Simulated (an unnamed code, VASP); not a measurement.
**Ru (Ruthenium): VASP beside the unnamed code**

Wanted: the spread between two codes on one cell, functional and k mesh. The structure shown is frame 72 of VASP's trajectory.

Main program and level: unnamed code; plane waves, with VASP 6.6.1 beside it; single point at PBE.

### Step 1. The structure

The cell holds 36 atoms: 36 Ru. Its edges and angles: a = 8.450 Å, b = 8.450 Å, c = 8.888 Å, α = 90.0°, β = 90.0°, γ = 120.0°. It derives from Ru (Ruthenium).

### Step 2. VASP: dynamics, PBE

This run makes the geometry at which the two programs are then compared.

Lines of VASP's logs that name or quote its potential files are left out.

Contents of INCAR:

```
SYSTEM = Ru
PREC = Normal
ENCUT = 220
EDIFF = 1E-04
NELM = 120
ISMEAR = -1
SIGMA = 0.0259
LREAL = Auto
ALGO = VeryFast
GGA = PE
LWAVE = .FALSE.
LCHARG = .FALSE.
KPAR = 4
IBRION = 0
NSW = 72
POTIM = 2
TEBEG = 300
TEEND = 300
ISYM = 0
ISIF = 2
NELMIN = 4
MAXMIX = 40
NBLOCK = 1
RANDOM_SEED = 165566 0 0
NWRITE = 1
MDALGO = 2
SMASS = 1
```

Contents of POSCAR:

```
Ru
   1.00000000000000
     8.4500921105000000    0.0000000000000000    0.0000000000000000
    -4.2250460553000000    7.3179944318999999    0.0000000000000000
     0.0000000000000000    0.0000000000000000    8.8881373633000003
  Ru
    36
Direct
     0.1753956472364728    0.0799611058697296    0.4339913643553526
     0.1504768671053325    0.0568516546894597    0.8703524002463193
     0.2288181054858660    0.4697486161180480    0.3858855661933440
     0.3107547262459474    0.5601672007671084    0.8624264008255279
     0.2447752940644364    0.7485281187534245    0.4334657496053524
     0.1759523284773162    0.7749522579895233    0.9192201949747898
     0.5311681169819209    0.0783437360413425    0.3740452693614841
     0.5064807978356355    0.0687405275399191    0.9186024359238767
     0.5241188725373469    0.3938608360614910    0.4052071775889300
     0.5350290413226891    0.4338057681521527    0.9159779544258436
     0.5760797669277399    0.8079407859817179    0.4218010160394750
     0.6950724854041307    0.9259165346422765    0.9149648843566296
     0.9111851567714628    0.1209272398495456    0.3885100177034478
     0.9627254341872480    0.1949408656137233    0.8429311618696363
     0.8648003861385246    0.4114574894957528    0.3961402141769034
     0.8394907773601706    0.4271523051956693    0.9006970620883010
     0.8612402794203464    0.7451021816086735    0.4149058112980927
     0.8383023056456828    0.7131376381461866    0.9005740253200298
     0.0751590236530960    0.2269100969820811    0.1214652564428440
     0.1682241251162981    0.2663505965497164    0.6422454325704328
     0.0688921586171195    0.5360384569746822    0.1120873155366792
     0.0905112424178957    0.5351327865820525    0.6751331820438665
     0.0687940695420404    0.8689105810556157    0.1640243950978999
     0.0868308493874994    0.8238284159389890    0.6318739948258909
     0.3594947726404178    0.1981635853650657    0.1644627537340519
     0.4303601080634291    0.1822941893241301    0.6525574492606261
     0.4318553604270246    0.5639372462859099    0.1628060079461919
     0.4730834117352826    0.5537665468381073    0.5981953664431184
     0.4154339140622418    0.8620931140658188    0.1495991771260557
     0.4367413390864532    0.8407396060694576    0.6941843152681487
     0.7368401183491829    0.1873235725791653    0.1158689086250927
     0.7565184092759313    0.1992377052093356    0.6347566785711074
     0.7440632406323291    0.5219804868110581    0.1470549135668340
     0.7504269448131698    0.5092689739895543    0.6301939038766347
     0.7571529962070825    0.8731756353203870    0.1683119002188649
     0.7594885906126621    0.8779550004736599    0.6572999933156977

  0.60384358E-02  0.20355869E-02  0.44246585E-05
 -0.52100863E-04  0.11483453E-02  0.38179588E-02
  0.11048729E-02  0.25080103E-03 -0.48626111E-02
 -0.30909318E-02 -0.38989453E-02  0.81489321E-02
 -0.36079912E-02  0.19371566E-02  0.34403263E-03
 -0.20875171E-02 -0.59704268E-02  0.48456294E-03
  0.59346067E-02 -0.36775624E-02 -0.29079016E-02
  0.41803097E-02 -0.16547565E-02  0.27015819E-02
  0.10260858E-01  0.30986985E-02 -0.56912886E-02
  0.51946264E-03 -0.57627230E-02 -0.18918413E-02
  0.30900532E-02 -0.43975744E-02 -0.98166613E-04
 -0.15045121E-02 -0.26704284E-02  0.20847923E-02
 -0.45198195E-03 -0.19016673E-02  0.37644868E-02
 -0.70471737E-02 -0.47755059E-02  0.16329743E-02
  0.39804059E-02  0.64909036E-02  0.26840685E-02
 -0.48401705E-02 -0.27438309E-02 -0.13482528E-02
 -0.96590864E-02 -0.28493120E-02 -0.25466410E-02
 -0.33463988E-02  0.94960625E-03 -0.20053102E-02
 -0.30149262E-02 -0.10452209E-01  0.11523433E-02
 -0.50185201E-02 -0.38316582E-02  0.24791595E-02
 -0.33023708E-02 -0.18169317E-02  0.22849554E-02
 -0.38257212E-03  0.14962483E-02  0.51195270E-02
  0.56634046E-03 -0.16069676E-02  0.28527972E-02
  0.34089684E-02  0.71896614E-03  0.21080970E-02
  0.48752562E-03  0.17483266E-02  0.13393991E-02
  0.15257921E-02  0.22126373E-02 -0.21206966E-02
 -0.21670684E-02 -0.30610806E-02 -0.20176818E-02
 -0.80944516E-03  0.88755907E-02  0.27232204E-04
 -0.11863855E-02  0.25711709E-02  0.10456428E-02
  0.55487167E-02  0.23731823E-02  0.30332709E-02
  0.33413265E-02  0.54937515E-02 -0.14940150E-02
 -0.51149203E-02 -0.32233284E-03  0.39146675E-02
  0.37374355E-02  0.27387312E-03  0.12261789E-02
  0.21802940E-02  0.44910246E-02 -0.57004798E-02
 -0.38527730E-03  0.32884358E-04  0.45994340E-03
  0.17560910E-02 -0.68015113E-02 -0.18812106E-02

           1
   2.00000000000000
  0.10000000E+01  0.00000000E+00  0.00000000E+00  0.00000000E+00
  0.17710301E+00  0.80517430E-01  0.43399236E+00
  0.15062146E+00  0.57165496E-01  0.87121151E+00
  0.22911388E+00  0.46981716E+00  0.38479139E+00
  0.30949036E+00  0.55910162E+00  0.86426007E+00
  0.24418605E+00  0.74905754E+00  0.43354316E+00
  0.17464239E+00  0.77332055E+00  0.91932923E+00
  0.53207021E+00  0.77338662E-01  0.37339094E+00
  0.50724409E+00  0.68288284E-01  0.91921034E+00
  0.52697089E+00  0.39470771E+00  0.40392653E+00
  0.53436452E+00  0.43223082E+00  0.91555225E+00
  0.57621021E+00  0.80673893E+00  0.42177893E+00
  0.69435148E+00  0.92518671E+00  0.91543400E+00
  0.91081832E+00  0.12040752E+00  0.38935710E+00
  0.96040491E+00  0.19363572E+00  0.84329861E+00
  0.86662946E+00  0.41323145E+00  0.39674418E+00
  0.83797024E+00  0.42640242E+00  0.90039368E+00
  0.85856477E+00  0.74432347E+00  0.41433277E+00
  0.83764003E+00  0.71339716E+00  0.90012279E+00
  0.73017151E-01  0.22405352E+00  0.12172456E+00
  0.16651273E+00  0.26530341E+00  0.64280329E+00
  0.67862258E-01  0.53554189E+00  0.11260147E+00
  0.90625155E-01  0.53554171E+00  0.67628517E+00
  0.68708522E-01  0.86847140E+00  0.16466633E+00
  0.87735943E-01  0.82402491E+00  0.63234836E+00
  0.35984907E+00  0.19864140E+00  0.16476414E+00
  0.43102359E+00  0.18289890E+00  0.65208025E+00
  0.43092416E+00  0.56310066E+00  0.16235199E+00
  0.47410467E+00  0.55619224E+00  0.59820149E+00
  0.41550446E+00  0.86279581E+00  0.14983447E+00
  0.43837892E+00  0.84138819E+00  0.69486686E+00
  0.73838167E+00  0.18882501E+00  0.11553273E+00
  0.75526374E+00  0.19914961E+00  0.63563755E+00
  0.74498526E+00  0.52205534E+00  0.14733083E+00
  0.75155668E+00  0.51049637E+00  0.62891119E+00
  0.75706630E+00  0.87318462E+00  0.16841540E+00
  0.75897481E+00  0.87609615E+00  0.65687669E+00
  0.16453979E-02  0.12139996E-02 -0.15473896E-02
 -0.18306051E-03 -0.60330359E-03  0.28933408E-03
 -0.64835715E-03 -0.41395157E-04  0.52578453E-03
 -0.18261955E-02 -0.50253691E-03  0.73853049E-04
 -0.17477072E-02 -0.28852987E-03 -0.26935726E-03
 -0.69665678E-03 -0.33034529E-03 -0.74036336E-03
  0.78710254E-03  0.13581580E-02  0.92381009E-03
 -0.11617375E-02 -0.72113441E-04 -0.87578865E-03
 -0.87743137E-03 -0.30438154E-03  0.25374967E-03
 -0.24644490E-02 -0.23740683E-02  0.81305686E-03
 -0.57422668E-03 -0.12328169E-02  0.23932923E-03
  0.67764410E-04  0.22598101E-02 -0.10602563E-02
  0.73028874E-03  0.28088875E-02 -0.29449086E-03
 -0.40940935E-04  0.10547140E-02 -0.14337310E-02
 -0.25456090E-03 -0.19214592E-03  0.15460113E-02
  0.21518327E-02  0.61096157E-03  0.11965272E-02
 -0.28663115E-03  0.86580101E-03  0.10341934E-02
  0.95176543E-03  0.59702310E-03 -0.88405936E-04
  0.57446967E-03  0.14582250E-02 -0.16690606E-02
  0.22957813E-02 -0.32004826E-03 -0.64388132E-04
 -0.17177222E-02 -0.21272709E-02  0.63528455E-03
  0.49569242E-03 -0.86970699E-03  0.74699469E-03
  0.60066156E-03 -0.87270583E-04  0.62444207E-03
  0.97455468E-03  0.61591364E-03  0.15353633E-02
 -0.13397362E-02 -0.11004361E-02 -0.12295156E-02
 -0.16622256E-03  0.48849154E-03 -0.26929433E-03
 -0.65199835E-04 -0.89850565E-04  0.42629380E-03
  0.12238312E-02 -0.81041977E-03 -0.12574046E-03
  0.50679782E-03  0.13035476E-02 -0.65110036E-03
  0.87221144E-03 -0.12375370E-03 -0.97465294E-03
  0.99982823E-03  0.57827433E-03  0.41538046E-03
 -0.15886262E-02 -0.11585956E-02 -0.46428006E-03
 -0.32831179E-03 -0.18239187E-02 -0.24342271E-03
 -0.11963413E-02 -0.84667074E-03  0.59014452E-03
 -0.43244926E-03 -0.64844652E-03  0.10197805E-02
  0.27185840E-02  0.73421841E-03 -0.88809513E-03
  0.00000000E+00  0.00000000E+00  0.00000000E+00
  0.00000000E+00  0.00000000E+00  0.00000000E+00
  0.00000000E+00  0.00000000E+00  0.00000000E+00
  0.00000000E+00  0.00000000E+00  0.00000000E+00
  0.00000000E+00  0.00000000E+00  0.00000000E+00
  0.00000000E+00  0.00000000E+00  0.00000000E+00
  0.00000000E+00  0.00000000E+00  0.00000000E+00
  0.00000000E+00  0.00000000E+00  0.00000000E+00
  0.00000000E+00  0.00000000E+00  0.00000000E+00
  0.00000000E+00  0.00000000E+00  0.00000000E+00
  0.00000000E+00  0.00000000E+00  0.00000000E+00
  0.00000000E+00  0.00000000E+00  0.00000000E+00
  0.00000000E+00  0.00000000E+00  0.00000000E+00
  0.00000000E+00  0.00000000E+00  0.00000000E+00
  0.00000000E+00  0.00000000E+00  0.00000000E+00
  0.00000000E+00  0.00000000E+00  0.00000000E+00
  0.00000000E+00  0.00000000E+00  0.00000000E+00
  0.00000000E+00  0.00000000E+00  0.00000000E+00
  0.00000000E+00  0.00000000E+00  0.00000000E+00
  0.00000000E+00  0.00000000E+00  0.00000000E+00
  0.00000000E+00  0.00000000E+00  0.00000000E+00
  0.00000000E+00  0.00000000E+00  0.00000000E+00
  0.00000000E+00  0.00000000E+00  0.00000000E+00
  0.00000000E+00  0.00000000E+00  0.00000000E+00
  0.00000000E+00  0.00000000E+00  0.00000000E+00
  0.00000000E+00  0.00000000E+00  0.00000000E+00
  0.00000000E+00  0.00000000E+00  0.00000000E+00
  0.00000000E+00  0.00000000E+00  0.00000000E+00
  0.00000000E+00  0.00000000E+00  0.00000000E+00
  0.00000000E+00  0.00000000E+00  0.00000000E+00
  0.00000000E+00  0.00000000E+00  0.00000000E+00
  0.00000000E+00  0.00000000E+00  0.00000000E+00
  0.00000000E+00  0.00000000E+00  0.00000000E+00
  0.00000000E+00  0.00000000E+00  0.00000000E+00
  0.00000000E+00  0.00000000E+00  0.00000000E+00
  0.00000000E+00  0.00000000E+00  0.00000000E+00
```

Contents of KPOINTS:

```
Automatic mesh
0
Gamma
2 2 2
0 0 0
```

PAW data sets: Ru (PBE family, release 64).

On the command line:

```
$ mpirun -np 4 vasp_std
```

Numbers of over 12 decimals in the logs are rounded to 6 here.

Log:

```text
[banner, memory and clock lines left out]
running    4 mpi-ranks, on    1 nodes
[...]
LDA part: xc-table for (Slater+PW92), standard interpolation
|                                                                             |
|           W    W    AA    RRRRR   N    N  II  N    N   GGGG   !!!           |
|           W    W   A  A   R    R  NN   N  II  NN   N  G    G  !!!           |
|           W    W  A    A  R    R  N N  N  II  N N  N  G       !!!           |
|           W WW W  AAAAAA  RRRRR   N  N N  II  N  N N  G  GGG   !            |
|           WW  WW  A    A  R   R   N   NN  II  N   NN  G    G                |
|           W    W  A    A  R    R  N    N  II  N    N   GGGG   !!!           |
|                                                                             |
|     The initial velocities result in a center-of-mass drift but there       |
|     must be no drift. The drift will be removed!                            |
|                                                                             |

 POSCAR, INCAR and KPOINTS ok, starting setup
[...]
64 T=   129. E= -.30573103E+03 F= -.32233578E+03 E0= -.32228664E+03  EK= 0.58259E+00 SP= 0.13E+02 SK= 0.28E+01
     65 T=   127. E= -.30573117E+03 F= -.32239012E+03 E0= -.32234057E+03  EK= 0.57395E+00 SP= 0.13E+02 SK= 0.27E+01
     66 T=   125. E= -.30573129E+03 F= -.32244273E+03 E0= -.32239290E+03  EK= 0.56548E+00 SP= 0.14E+02 SK= 0.26E+01
     67 T=   123. E= -.30573143E+03 F= -.32249373E+03 E0= -.32244360E+03  EK= 0.55725E+00 SP= 0.14E+02 SK= 0.25E+01
     68 T=   121. E= -.30573156E+03 F= -.32254318E+03 E0= -.32249273E+03  EK= 0.54928E+00 SP= 0.14E+02 SK= 0.24E+01
     69 T=   120. E= -.30573171E+03 F= -.32259115E+03 E0= -.32254035E+03  EK= 0.54158E+00 SP= 0.14E+02 SK= 0.24E+01
     70 T=   118. E= -.30573184E+03 F= -.32263767E+03 E0= -.32258660E+03  EK= 0.53417E+00 SP= 0.14E+02 SK= 0.23E+01
     71 T=   117. E= -.30573197E+03 F= -.32268282E+03 E0= -.32263154E+03  EK= 0.52706E+00 SP= 0.14E+02 SK= 0.22E+01
     72 T=   115. E= -.30573210E+03 F= -.32272669E+03 E0= -.32267521E+03  EK= 0.52029E+00 SP= 0.14E+02 SK= 0.21E+01
Information: wavefunction orthogonal band  158  0.8948
Information: wavefunction orthogonal band  162  0.8895
Information: wavefunction orthogonal band  169  0.8928
[...]
prediction of wavefunctions
 wavefunctions rotated
```

Parts of OUTCAR (step 2):

```text
  Total      -66.6597541    -81.2428498    -79.1689488     -3.1219806     -3.8743596     -2.5082497
  in kB     -194.3166497   -236.8271321   -230.7816027     -9.1007358    -11.2939598     -7.3116783
  external PRESSURE =    -220.6417948 kB  Pullay stress =       0.0000000 kB

 POSITION                                       TOTAL-FORCE (eV/Angst)
 -----------------------------------------------------------------------------------
      1.43626      0.65875      3.61828        -0.283152     -0.162318     -0.291258
      1.25337      0.58900      7.97799         0.140278      0.286145      0.115039
     -0.02278      3.17447      3.41488        -0.175196      0.027853      0.203733
      0.17872      3.75501      7.87552        -0.182089     -0.874442      0.054378
     -1.40965      5.52978      3.56405        -0.426995     -0.111473     -0.246173
     -1.69963      5.59715      8.08757         0.106481     -0.112824     -0.156552
      4.13413      0.72632      3.35826        -0.114368     -0.403626      0.356874
      3.85413      0.71908      8.09920         0.207918      0.287217     -0.360029
      2.80712      3.04573      3.49182        -0.165133      0.158894     -0.174898
      2.65913      3.06192      8.02130         0.367402      0.445596     -0.098917
      1.32435      5.70555      3.59571         0.199602     -0.276911     -0.057811
      1.75163      6.60188      8.18311         0.131600     -0.094793      0.066513
      7.08665      0.77902      3.63185        -0.240602     -0.177601     -0.397509
      7.14259      1.28601      7.67731        -0.047648     -0.572860      0.232035
[...]
-----------------------------------------------------------------------------------
    total drift:                                0.005371     -0.004102     -0.006558

  FREE ENERGIE OF THE ION-ELECTRON SYSTEM (eV)
  ---------------------------------------------------
  free  energy   TOTEN  =      -322.7266900214 eV

  energy  without entropy=     -322.6237399276  energy(sigma->0) =     -322.67521497

[... 3 further parts left out ...]
[key lines of the parts left out:]
E-fermi :  10.6438
```

The k-mesh is coarse for a metal.

(Continued in part 2 of 2.)

[Lines on the potential files, build, host, timing and source positions are cut from VASP's logs without a mark.]

[Logs are printed without paths, hosts, clocks, repeated set-up lines and the standing remarks that a program may print on its own settings, such as how far it seeks lower states.]

[Hosts, paths, dates, database ids (printed as entryN), source tags and the programs' standing remarks are cut or masked in the printed files.]
